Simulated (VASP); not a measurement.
# VSe2 (P4/mmm) in VASP: relaxation of cell and atoms with PBE

Aim: the relaxation of cell and atoms of VSe2 with PBE.

Program: VASP 6.6.1. These are calculated values, not measurements. Logs are shortened: lines on timing, memory, paths and dates and some standing lists are left out, and cuts for length are marked.

### Step 1. The crystal as given

The structure is tetragonal, space group P4/mmm (No. 123). Conventional cell: a = 4.263 Å, b = 4.263 Å, c = 3.369 Å, α = 90.00°, β = 90.00°, γ = 90.00°. V (site symmetry 4/mmm) has 8 Se at 2.72 Å as nearest neighbours. Around Se (site symmetry mmm) lie 4 V at 2.72 Å and 4 Se at 3.01 Å.

The cell was built by a generator and needn't be a form met in nature.

### Step 2. Relaxation of cell and atoms, PBE, collinear spin, typed start

INCAR reads:

```
SYSTEM = VSe2
  PREC = Accurate
  ENCUT = 600
  EDIFF = 1E-7
  ISMEAR = 0
  SIGMA = 0.1
  LREAL = .False.
  LASPH = .True.
  NELM = 150
  ALGO = Normal
  ISIF = 3
  LWAVE = .False.
  LCHARG = .False.
  ISPIN = 2
  MAGMOM = 2.37 0 0
  LORBIT = 11
  LMAXMIX = 4
  GGA = PE
  IBRION = 2
  NSW = 90
  EDIFFG = -0.04
```

KPOINTS reads:

```
regular mesh
0
Gamma
  4 4 6
  0 0 0
```

POSCAR reads:

```
VSe2
1.0
    4.2625815186      0.0000000000      0.0000000000
    0.0000000000      4.2625815186      0.0000000000
    0.0000000000      0.0000000000      3.3690985098
V Se
1 2
Direct
    0.5000000000      0.5000000000      0.5000000000
    0.0000000000      0.5000000000      0.0000000000
    0.5000000000      0.0000000000      0.0000000000
```

Potentials or basis: VASP PAW PBE potentials, release 64 (V_sv, Se).

Run with:

```sh
cat potpaw_PBE.64/V_sv/POTCAR potpaw_PBE.64/Se/POTCAR > POTCAR
mpirun -np 1 vasp_std > vasp.out
```

OUTCAR:

```text
SYSTEM = VSe2
   PREC = Accurate
   ENCUT = 600
   EDIFF = 1E-7
   ISMEAR = 0
   LREAL = .False.
   LASPH = .True.
   NELM = 150
   ISIF = 3
   ISPIN = 2
   LORBIT = 11
   GGA = PE
   IBRION = 2
   NSW = 90
   EDIFFG = -0.04

 ion  position               nearest neighbor table
   1  0.500  0.500  0.500-   2 2.72   3 2.72   2 2.72   3 2.72   3 2.72   3 2.72   2 2.72   2 2.72

   2  0.000  0.500  0.000-   1 2.72   1 2.72   1 2.72   1 2.72
   3  0.500  0.000  0.000-   1 2.72   1 2.72   1 2.72   1 2.72

  LATTYP: Found a simple tetragonal cell.
 ALAT       =     4.2625815186
 C/A-ratio  =     0.7903892266

  Lattice vectors:

 A1 = (   4.2625815186,   0.0000000000,   0.0000000000)
 A2 = (   0.0000000000,   4.2625815186,   0.0000000000)
 A3 = (   0.0000000000,   0.0000000000,   3.3690985098)

Analysis of symmetry for initial positions (statically):
=====================================================================
 Subroutine PRICEL returns:
 Original cell was already a primitive cell.

 Routine SETGRP: Setting up the symmetry group for a
 simple tetragonal supercell.

 Subroutine GETGRP returns: Found 16 space group operations
 (whereof 16 operations were pure point group operations)
 out of a pool of 16 trial point group operations.

The static configuration has the point symmetry D_4h.

Analysis of symmetry for dynamics (positions and initial velocities):
=====================================================================
 Subroutine PRICEL returns:
 Original cell was already a primitive cell.

 Routine SETGRP: Setting up the symmetry group for a
 simple tetragonal supercell.

 Subroutine GETGRP returns: Found 16 space group operations
 (whereof 16 operations were pure point group operations)
 out of a pool of 16 trial point group operations.

The dynamic configuration has the point symmetry D_4h.

Analysis of structural, dynamic, and magnetic symmetry:
=====================================================================
 Subroutine PRICEL returns:
 Original cell was already a primitive cell.

 Routine SETGRP: Setting up the symmetry group for a
 simple tetragonal supercell.

 Subroutine GETGRP returns: Found 16 space group operations
 (whereof 16 operations were pure point group operations)
 out of a pool of 16 trial point group operations.

The overall configuration has the point symmetry D_4h.

 Subroutine INISYM returns: Found 16 space group operations
 (whereof 16 operations are pure point group operations),
 and found     1 'primitive' translations

----------------------------------------------------------------------------------------

                                     Primitive cell

  volume of cell :      61.2152

  direct lattice vectors                    reciprocal lattice vectors
     4.262581519  0.000000000  0.000000000     0.234599619  0.000000000  0.000000000
     0.000000000  4.262581519  0.000000000     0.000000000  0.234599619  0.000000000
     0.000000000  0.000000000  3.369098510     0.000000000  0.000000000  0.296815304

  length of vectors
     4.262581519  4.262581519  3.369098510     0.234599619  0.234599619  0.296815304

  position of ions in fractional coordinates (direct lattice)
     0.500000000  0.500000000  0.500000000
     0.000000000  0.500000000  0.000000000
     0.500000000  0.000000000  0.000000000

  ion indices of the primitive-cell ions
   primitive index   ion index
                 1           1
                 2           2
                 3           3

----------------------------------------------------------------------------------------

 KPOINTS: regular mesh

Automatic generation of k-mesh.
 Grid dimensions read from file:
 generate k-points for:    4    4    6

 Generating k-lattice:

  Cartesian coordinates                     Fractional coordinates (reciprocal lattice)
     0.058649905  0.000000000  0.000000000     0.250000000  0.000000000  0.000000000
     0.000000000  0.058649905  0.000000000     0.000000000  0.250000000  0.000000000
     0.000000000  0.000000000  0.049469217     0.000000000  0.000000000  0.166666667

  Length of vectors
     0.058649905  0.058649905  0.049469217

  Shift w.r.t. Gamma in fractional coordinates (k-lattice)
     0.000000000  0.000000000  0.000000000

 Subroutine IBZKPT returns following result:
 ===========================================

 Found     24 irreducible k-points:

 Following reciprocal coordinates:
            Coordinates               Weight
  0.000000  0.000000  0.000000      1.000000
  0.250000  0.000000  0.000000      4.000000
  0.500000  0.000000  0.000000      2.000000
  0.250000  0.250000  0.000000      4.000000
  0.500000  0.250000  0.000000      4.000000
  0.500000  0.500000  0.000000      1.000000
[... 16 lines left out ...]
  0.500000  0.250000  0.500000      4.000000
  0.500000  0.500000  0.500000      1.000000
   k-points           NKPTS =     24   k-points in BZ     NKDIM =     24   number of bands    NBANDS=     17
   number of dos      NEDOS =    301   number of ions     NIONS =      3
   total plane-waves  NPLWV =  36288
   dimension x,y,z NGX =    36 NGY =   36 NGZ =   28
   dimension x,y,z NGXF=    72 NGYF=   72 NGZF=   56
   ions per type =               1   2
   NGX,Y,Z   is equivalent  to a cutoff of  14.04, 14.04, 13.82 a.u.
   NGXF,Y,Z  is equivalent  to a cutoff of  28.08, 28.08, 27.63 a.u.
 SYSTEM =  VSe2
   PREC   = accura    normal or accurate (medium, high low for compatibility)
   ISTART =      0    job   : 0-new  1-cont  2-samecut
   ICHARG =      2    charge: 1-file 2-atom 10-const
   ISPIN  =      2    spin polarized calculation?
   LNONCOLLINEAR =      F non collinear calculations
   LSORBIT =      F    spin-orbit coupling
   LASPH  =      T    aspherical Exc in radial PAW
   ENCUT  =  600.0 eV  44.10 Ry    6.64 a.u.   8.51  8.51  6.73*2*pi/ulx,y,z
   NELM   =    150;   NELMIN=  2; NELMDL= -5     # of ELM steps
   EDIFF  = 0.1E-06   stopping-criterion for ELM
   LREAL  =      F    real-space projection
   EDIFFG = -.4E-01   stopping-criterion for IOM
   NSW    =     90    number of steps for IOM
   IBRION =      2    ionic relax: 0-MD 1-quasi-New 2-CG
   NFREE  =      1    steps in history (QN), initial steepest desc. (CG)
   ISIF   =      3    stress and relaxation
   ISYM   =      2    0-nonsym 1-usesym 2-fastsym
   POTIM  = 0.5000    time-step for ionic-motion
   TEBEG  =    0.0;   TEEND  =   0.0 temperature during run
   PSTRESS=    0.0 pullay stress
   NELECT =      25.0000    total number of electrons
   NUPDOWN=      -1.0000    fix difference up-down
   EMIN   =  10.00;   EMAX   =-10.00  energy-range for DOS
   EFERMI =   0.00;   METHOD = LEGACY
   ISMEAR =     0;   SIGMA  =   0.10  broadening in eV -4-tet -1-fermi 0-gaus
   EFERMI_NEDOS =   21; number of points for ismear=-14 and -15
   IALGO  =     38    algorithm
   IMIX   =      4    mixing-type and parameters
     AMIX     =   0.40;   BMIX     =  1.00
     AMIX_MAG =   1.60;   BMIX_MAG =  1.00
  volume/ion in A,a.u.               =      20.41       137.70
  Fermi-wavevector in a.u.,A,eV,Ry     =   1.214605  2.295271 20.072209  1.475266
  Thomas-Fermi vector in A             =   2.350019
   LORBIT       =     11    0 simple, 1 ext, 2 COOP (PROOUT), +10 PAW based schemes
   GGA     = PE    functional components
   LHFCALC =     F    Hartree Fock is set to
   AEXX    =    0.0000 exact exchange contribution
   IVDW    =     0    specifies the selected vdW correction
   LEPSILON=     F    determine dielectric tensor
   LRPA    =     F    only Hartree local field effects (RPA)
 conjugate gradient relaxation of ions
 spin polarized calculation
 Gauss-broadening in eV      SIGMA  =   0.10
  energy-cutoff  :      600.00
  volume of cell :       61.22
 maximum number of plane-waves:      2058
 NGX is ok and might be reduce to    36
   NGX = 17   NGY = 17   NGZ = 13

--------------------------------------- Ionic step        1  -------------------------------------------

 number of electron      24.9999991 magnetization       2.4054672

 Free energy of the ion-electron system (eV)
  ---------------------------------------------------
  ext. energy  EPLUGINS =         0.00000000
  ---------------------------------------------------
  free energy    TOTEN  =       -16.22453931 eV

  energy without entropy =      -16.20580518  energy(sigma->0) =      -16.21517224

------------------------ aborting loop because EDIFF is reached ----------------------------------------

  FORCE on cell =-STRESS in cart. coord.  units (eV):
  Direction    XX          YY          ZZ          XY          YZ          ZX
  --------------------------------------------------------------------------------------
  -------------------------------------------------------------------------------------
  Total       -0.0437823     -0.0437823      0.4961901      0.0000000     -0.0000000      0.0000000
  in kB       -1.1459091     -1.1459091     12.9867224      0.0000000     -0.0000000      0.0000000
  external PRESSURE =       3.5649681 kB  Pullay stress =       0.0000000 kB

 VOLUME and BASIS-vectors are now :
 -----------------------------------------------------------------------------
  energy-cutoff  :      600.00
  volume of cell :       61.22
      direct lattice vectors                 reciprocal lattice vectors
     4.262581519  0.000000000  0.000000000     0.234599619  0.000000000  0.000000000
     0.000000000  4.262581519  0.000000000     0.000000000  0.234599619  0.000000000
     0.000000000  0.000000000  3.369098510     0.000000000  0.000000000  0.296815304
[... 75 lines left out ...]
 POSITION                                       TOTAL-FORCE (eV/Angst)
 -----------------------------------------------------------------------------------
      2.12906      2.12906      1.70455         0.000000     -0.000000      0.000000
      0.00000      2.12906     -0.00000         0.000000      0.000000      0.000000
      2.12906      0.00000      0.00000         0.000000      0.000000      0.000000
 -----------------------------------------------------------------------------------
    total drift:                                0.000000      0.000000      0.000000

  FREE ENERGIE OF THE ION-ELECTRON SYSTEM (eV)
  ---------------------------------------------------
  free  energy   TOTEN  =       -16.2275074425 eV

  energy  without entropy=      -16.2095744729  energy(sigma->0) =      -16.21854096

--------------------------------------- Ionic step        4  -------------------------------------------

 number of electron      24.9999998 magnetization       2.4292068

 Free energy of the ion-electron system (eV)
  ---------------------------------------------------
  ext. energy  EPLUGINS =         0.00000000
  ---------------------------------------------------
  free energy    TOTEN  =       -16.22779275 eV

  energy without entropy =      -16.20996698  energy(sigma->0) =      -16.21887987

 E-fermi :   5.7770     XC(G=0): -10.2812

 val. band max:        5.7662715283   @ k =   0.0000   0.0000   0.5000
 cond. band min:       5.7983016687   @ k =   0.5000   0.2500   0.1667
 fundamental gap:      0.0320301404
 Fermi energy:         5.7769753777

 spin component 1

 k-point     1 :       0.0000    0.0000    0.0000
  band No.  band energies     occupation
      1     -59.4502      1.00000
      2     -33.3340      1.00000
      3     -33.3139      1.00000
      4     -33.3139      1.00000
      5      -9.5128      1.00000
      6      -6.3348      1.00000
[... 9 lines left out ...]
     16       6.1704      0.00000
     17       6.3041      0.00000
[... 441 lines left out ...]
 k-point    24 :       0.5000    0.5000    0.5000
  band No.  band energies     occupation
      1     -59.4472      1.00000
      2     -33.3780      1.00000
      3     -33.3122      1.00000
      4     -33.3122      1.00000
      5      -7.2276      1.00000
      6      -7.2276      1.00000
[... 9 lines left out ...]
     16       6.9148      0.00000
     17       7.3289      0.00000
 Fermi energy:         5.7769753777

 spin component 2

 k-point     1 :       0.0000    0.0000    0.0000
  band No.  band energies     occupation
      1     -57.2451      1.00000
      2     -31.1961      1.00000
      3     -31.1043      1.00000
      4     -31.1043      1.00000
      5      -9.4908      1.00000
      6      -6.3742      1.00000
[... 9 lines left out ...]
     16       7.1528      0.00000
     17       7.4546      0.00000
[... 480 lines left out ...]
 POSITION                                       TOTAL-FORCE (eV/Angst)
 -----------------------------------------------------------------------------------
      2.12338      2.12338      1.70629         0.000000     -0.000000      0.000000
      0.00000      2.12338     -0.00000         0.000000      0.000000      0.000000
      2.12338      0.00000     -0.00000         0.000000      0.000000      0.000000
 -----------------------------------------------------------------------------------
    total drift:                                0.000000      0.000000      0.000000

  FREE ENERGIE OF THE ION-ELECTRON SYSTEM (eV)
  ---------------------------------------------------
  free  energy   TOTEN  =       -16.2277927544 eV

  energy  without entropy=      -16.2099669808  energy(sigma->0) =      -16.21887987

 reached required accuracy - stopping structural energy minimisation

 total charge

# of ion       s       p       d       tot
------------------------------------------
    1        2.166   6.100   3.069  11.335
    2        1.494   2.253   0.044   3.790
    3        1.494   2.253   0.044   3.790
--------------------------------------------------
tot          5.154  10.605   3.157  18.915

 magnetization (x)

# of ion       s       p       d       tot
------------------------------------------
    1        0.027   0.014   2.187   2.229
    2        0.001  -0.062   0.010  -0.051
    3        0.001  -0.062   0.010  -0.051
--------------------------------------------------
tot          0.029  -0.110   2.208   2.127
```

Wall time 2.8 min (1 thread of Intel Xeon Platinum 8259CL at 2.50GHz (Skylake/Cascade Lake), shared host); peak memory 0.24 GiB.

What came out:

```yaml
Free_energy: -16.2278 eV
Relaxed_volume: 20.52 Å³/atom
Relaxed_cell: a = 4.247 Å, b = 4.247 Å, c = 3.413 Å, α = 90.00°, β = 90.00°, γ = 90.00°
Space_group_after_relaxing_to_0.05_Å: P4/mmm (No. 123)
Energy_gained_by_relaxing: 1.1 meV/atom
Ionic_steps: 4
Pressure_after_relaxing: 0.1 GPa
Band_gap_on_the_k_mesh: none (metal or under the smearing width)
Net_moment: 2.43 μB per cell
Site_moments: V +2.23; Se -0.05 μB
Valence_electrons_inside_the_program's_atomic_spheres: V 11.34; Se 3.79
```

The path:
| step | energy change (eV) | largest force (eV/Å) | pressure (GPa) | volume (Å³) |
| --- | --- | --- | --- | --- |
| 1 | 0.0000 | 0.0000 | 0.36 | 61.22 |
| 2 | -0.0027 | 0.0000 | -0.07 | 61.62 |
| 3 | -0.0030 | 0.0000 | -0.27 | 61.81 |
| 4 | -0.0033 | 0.0000 | 0.07 | 61.55 |

Final structure:
```yaml
crystal:
  lattice:
    - [4.24677, 0.00000, 0.00000]
    - [0.00000, 4.24677, 0.00000]
    - [0.00000, 0.00000, 3.41258]
  atoms:
    - { symbol: V, position: [0.50000, 0.50000, 0.50000] }
    - { symbol: Se, position: [0.00000, 0.50000, 0.00000] }
    - { symbol: Se, position: [0.50000, 0.00000, 0.00000] }
```

Levels at points of the mesh, in eV from the Fermi level:
Spin up:
```csv
k point,band 11,band 12,band 13,band 14,band 15,band 16,band 17
"(0.00, 0.00, 0.00)",-0.96,-0.54,-0.54,0.04,0.39,0.39,0.53
"(0.50, 0.00, 0.00)",-2.52,-1.22,-0.85,-0.52,0.34,0.46,2.29
"(0.50, 0.50, 0.00)",-1.70,-0.98,-0.06,1.90,2.35,2.35,3.34
"(0.00, 0.00, 0.50)",-0.69,-0.15,-0.15,-0.01,2.22,3.09,3.09
"(0.50, 0.00, 0.50)",-1.96,-1.84,-0.94,-0.49,0.06,0.18,2.63
"(0.50, 0.50, 0.50)",-1.46,-0.48,-0.46,0.03,0.03,1.14,1.55
```
Spin down:
```csv
k point,band 9,band 10,band 11,band 12,band 13,band 14
"(0.00, 0.00, 0.00)",-1.94,-0.57,0.41,0.41,0.41,0.96
"(0.50, 0.00, 0.00)",-2.96,-2.59,-2.03,-0.89,0.92,1.00
"(0.50, 0.50, 0.00)",-1.93,-1.93,-0.82,1.43,1.93,2.42
"(0.00, 0.00, 0.50)",-5.08,-3.97,0.24,0.24,1.87,2.60
"(0.50, 0.00, 0.50)",-4.16,-2.96,-1.92,-1.80,1.21,1.43
"(0.50, 0.50, 0.50)",-4.46,-4.46,0.38,1.20,1.43,1.44
```

Caveat: the k mesh is coarse (spacing up to 0.37 Å⁻¹), so the values aren't converged.
